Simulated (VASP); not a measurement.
# YSe: formation energy of Se on the Y site, part 2 of 2

How easily does Se on the Y site form in YSe? The host is relaxed first, then a supercell is run with and without the defect. The start is a cell from a database of measured crystal structures.

VASP 6.6.1, plane waves and PAW; the level of theory is named at each step.

So far. Step 5 (Reference Y): The run ended after 8 ionic steps, 0.030 eV below its first step, once forces and stress met EDIFFG = -0.02. Step 5 (Reference Y): Energy at zero smearing: -13.62051 eV.

### Step 6. Relaxing the defect

This step: PBEsol; plane waves and PAW (Se, Y_sv) (VASP 6.6.1).

System of this step: Y11Se13. The cell holds 24 atoms: 13 Se and 11 Y. Cell: a = 8.047 Å, b = 8.047 Å, c = 12.071 Å, α = 60.0°, β = 60.0°, γ = 60.0°. It derives from YSe. Nearest the centre at fractional (0.250, 0.250, 0.167): Se1 at 0.00 Å, Se6 at 2.85 Å, Se9 at 2.85 Å, Se11 at 2.85 Å, Se3 at 2.85 Å, Se5 at 2.85 Å, Se8 at 2.85 Å, Y19 at 4.02 Å.

The host is treated as a metal, since its gap is under 0.3 eV or closed. The run keeps 4 symmetry operations, which cuts the number of k-points but bars distortions that break them. The atoms relax at the host's fixed cell.

File INCAR:

```
SYSTEM = Y11Se13
PREC = Normal
ENCUT = 300
EDIFF = 1E-05
NELM = 120
ISMEAR = 1
SIGMA = 0.2
LREAL = Auto
ALGO = Fast
GGA = PS
NBANDS = 123
LORBIT = 11
LWAVE = .FALSE.
LCHARG = .TRUE.
KPAR = 4
IBRION = 2
NSW = 50
ISIF = 2
EDIFFG = -0.03
POTIM = 0.4
MAXMIX = 40
ISYM = 2
```

File POSCAR:

```
Y11Se13
1.0
    0.0000000000      5.6901597062      5.6901597062
    5.6901597062      0.0000000000      5.6901597062
    8.5352395593      8.5352395593      0.0000000000
Se Y
13 11
Direct
    0.2500000000      0.2500000000      0.1666666700
    0.0000000000      0.0000000000      0.0000000000
    0.0000000000      0.0000000000      0.3333333300
    0.0000000000      0.0000000000      0.6666666700
    0.0000000000      0.5000000000      0.0000000000
    0.0000000000      0.5000000000      0.3333333300
    0.0000000000      0.5000000000      0.6666666700
    0.5000000000      0.0000000000      0.0000000000
    0.5000000000      0.0000000000      0.3333333300
    0.5000000000      0.0000000000      0.6666666700
    0.5000000000      0.5000000000      0.0000000000
    0.5000000000      0.5000000000      0.3333333300
    0.5000000000      0.5000000000      0.6666666700
    0.2500000000      0.2500000000      0.5000000000
    0.2500000000      0.2500000000      0.8333333300
    0.2500000000      0.7500000000      0.1666666700
    0.2500000000      0.7500000000      0.5000000000
    0.2500000000      0.7500000000      0.8333333300
    0.7500000000      0.2500000000      0.1666666700
    0.7500000000      0.2500000000      0.5000000000
    0.7500000000      0.2500000000      0.8333333300
    0.7500000000      0.7500000000      0.1666666700
    0.7500000000      0.7500000000      0.5000000000
    0.7500000000      0.7500000000      0.8333333300
```

File KPOINTS:

```
Automatic mesh
0
Gamma
4 4 3
0 0 0
```

The projector-augmented-wave data sets are Se and Y_sv (PBE family, release 64).

Command:

```console
> mpirun -np 4 vasp_std
```

Wall time 47 min (4 MPI ranks of AMD EPYC 7R43, shared host); peak memory 2.1 GiB; 3.1 h of CPU time.

The run keeps the 4 symmetry operations of its start, so it cannot find a distortion of lower symmetry.

Step by step:

```
step  energy less that of the first step (eV)  largest force (eV/Å)
   1                                   0.0000                0.6202
   2                                  -0.0593                0.5018
   3                                  -0.1942                0.3634
   4                                  -0.2347                1.0041
   5                                  -0.2593                0.6988
   6                                  -0.3129                0.6251
   7                                  -0.4462                0.4053
   8                                  -0.5512                0.9076
   9                                  -0.6578                0.8095
  10                                  -0.7599                0.7999
  11                                  -0.7723                0.5816
  12                                  -0.9213                0.3448
  13                                  -0.9632                0.6901
  14                                  -1.0504                0.2534
  15                                  -1.0552                0.1523
  16                                  -1.0637                0.0803
  17                                  -1.0646                0.0922
  18                                  -1.0690                0.0447
  19                                  -1.0700                0.0878
  20                                  -1.0714                0.0322
  21                                  -1.0715                0.0273
```

The atoms that moved most (Å):

```
atom      dx      dy      dz  length
 Y24  -0.235  -0.235   0.253   0.417
 Y23   0.235   0.235  -0.253   0.417
 Se3  -0.035  -0.035  -0.384   0.388
Se11   0.035   0.035   0.384   0.388
 Se9  -0.061   0.383   0.008   0.387
 Se5   0.061  -0.383  -0.008   0.387
 Se6   0.383  -0.061   0.008   0.387
 Se8  -0.383   0.061  -0.008   0.387
```

Final coordinates:

```cif
data_structure
_symmetry_space_group_name_H-M 'P 1'
_symmetry_Int_Tables_number 1
_cell_length_a 8.0471
_cell_length_b 8.0471
_cell_length_c 12.0707
_cell_angle_alpha 60.000
_cell_angle_beta 60.000
_cell_angle_gamma 60.000
_cell_volume 552.71
loop_
_atom_site_label
_atom_site_type_symbol
_atom_site_fract_x
_atom_site_fract_y
_atom_site_fract_z
_atom_site_occupancy
Se1 Se 0.25000 0.25000 0.16667 1
Se2 Se 0.99783 0.99783 0.00179 1
Se3 Se 0.96622 0.96622 0.35177 1
Se4 Se 0.01335 0.01335 0.66160 1
Se5 Se 0.96040 0.53827 0.98159 1
Se6 Se 0.96173 0.53960 0.35175 1
Se7 Se 0.03123 0.46877 0.66667 1
Se8 Se 0.53827 0.96040 0.98159 1
Se9 Se 0.53960 0.96173 0.35175 1
Se10 Se 0.46877 0.03123 0.66667 1
Se11 Se 0.53378 0.53378 0.98157 1
Se12 Se 0.50217 0.50217 0.33154 1
Se13 Se 0.48665 0.48665 0.67173 1
Y14 Y 0.25597 0.25597 0.46674 1
Y15 Y 0.24403 0.24403 0.86660 1
Y16 Y 0.25000 0.75000 0.16667 1
Y17 Y 0.24682 0.77510 0.48309 1
Y18 Y 0.25318 0.72490 0.85025 1
Y19 Y 0.75000 0.25000 0.16667 1
Y20 Y 0.77510 0.24682 0.48309 1
Y21 Y 0.72490 0.25318 0.85025 1
Y22 Y 0.75000 0.75000 0.16667 1
Y23 Y 0.72774 0.72774 0.54232 1
Y24 Y 0.77226 0.77226 0.79101 1
```

This step gave:

```yaml
electronic_cycles: 236
electrons: 199
free_energy_toten: -165.6574 eV
energy_at_zero_smearing: -165.6579 eV
fermi_energy: 5.598 eV
```

Valence density in the ac plane at fractional y = 0.250, through the centre, with atoms of Se and Y within 0.45 Å of it. It is the smooth field of the valence electrons, not physical close to the nuclei.

Values in e/Å³, 13 rows by 16 columns, each cell a mean:
```
0.1 0.3 0.8 1.0 0.5 0.1 0.1 0.1 0.1 0.2 0.5 0.5 0.2 0.1 0.1 0.1
0.1 0.2 1.6 3.7 3.6 1.4 0.2 0.1 0.1 0.5 2.2 3.7 2.5 0.7 0.1 0.1
0.1 0.1 0.2 1.0 1.9 1.4 0.4 0.1 0.1 0.1 0.6 2.0 2.6 1.3 0.3 0.1
0.1 0.1 0.1 0.1 0.1 0.1 0.1 0.1 0.1 0.1 0.1 0.1 0.2 0.2 0.1 0.1
0.1 0.1 0.1 0.1 0.1 0.1 0.1 0.1 0.1 0.1 0.1 0.1 0.1 0.1 0.1 0.1
0.1 0.2 0.4 0.6 0.3 0.1 0.1 0.1 0.1 0.1 0.5 1.0 0.8 0.3 0.1 0.1
0.1 0.2 1.2 3.2 3.5 1.6 0.3 0.1 0.1 0.1 0.7 2.7 4.0 2.7 0.6 0.1
0.1 0.1 0.2 1.1 2.4 2.0 0.7 0.1 0.1 0.1 0.1 0.5 1.4 1.8 0.8 0.2
0.1 0.1 0.1 0.1 0.1 0.2 0.2 0.1 0.1 0.1 0.1 0.1 0.1 0.1 0.1 0.1
0.1 0.2 0.5 0.5 0.3 0.2 0.1 0.1 0.1 0.2 0.6 0.8 0.4 0.1 0.1 0.1
0.1 0.3 0.7 0.5 0.4 0.6 0.3 0.1 0.1 0.2 1.3 3.5 3.5 1.5 0.2 0.1
0.1 0.1 0.2 0.5 0.6 0.7 0.5 0.2 0.1 0.1 0.2 1.1 2.1 1.7 0.5 0.1
0.1 0.1 0.1 0.1 0.2 0.2 0.2 0.1 0.1 0.1 0.1 0.1 0.1 0.2 0.1 0.1
```
Columns run along a (8.0 Å), rows up along c (12.1 Å). Atoms in or near the plane, at fractional coordinates: Se at (0.25, 0.17), Y at (0.26, 0.47), Y at (0.24, 0.87), Y at (0.75, 0.17), Y at (0.78, 0.48), Y at (0.72, 0.85).

The run ended after 21 ionic steps, 1.071 eV below its first step, once the forces on the free atoms met EDIFFG = -0.03.

The 6 first neighbours (Se) lie 2.85 Å from the site in the perfect crystal and 3.23 Å on average after the relaxation (+13.5 %).

### Step 7. Putting the energies together

This step: point defect, PBEsol; plane waves and PAW (VASP 6.6.1).

This step runs nothing: it gathers the runs above.

This step gave:

```
formation energy of the neutral defect : 3.964 eV
host formation enthalpy                : -1.861 eV/atom
```

Formation energy:

```
formation energy (eV)  largest move (Å)
                3.964            0.4174
```

E_f is E(defect cell) less E(perfect cell), corrected for the atoms exchanged with their references.

References, in eV an atom: Se -3.850 (crystal P3_121) and Y -6.810 (crystal P6_3/mmc). They were run at the supercell's cutoff and functional, without U, and count both elements from their own phases.

### Step 8. Summary of results

| Item | Value |
| --- | --- |
| formation energy at charge 0 | 3.964 eV |
| host formation enthalpy | -1.86 eV/atom |

Se on the Y site costs 3.96 eV, with every exchanged atom at the energy of its element. The 6 first neighbours (Se) lie 2.85 Å from the site in the perfect crystal and 3.23 Å on average after the relaxation (+13.5 %). With metallic smearing the value can move by tenths of an eV with the k mesh. The supercell of 24 atoms is small, so interactions between images remain.

[Lines on the potential files, build, host, timing and source positions are cut from VASP's logs without a mark.]

[Logs are printed without paths, hosts, clocks, repeated set-up lines and the standing remarks that a program may print on its own settings, such as how far it seeks lower states.]

[Hosts, paths, dates, database ids (printed as entryN), source tags and the programs' standing remarks are cut or masked in the printed files.]

[Runs that stopped without an error message from VASP are left out.]

[In band tables of VASP the shares of atoms and orbitals are scaled to a sum of 1 inside the atoms' spheres.]
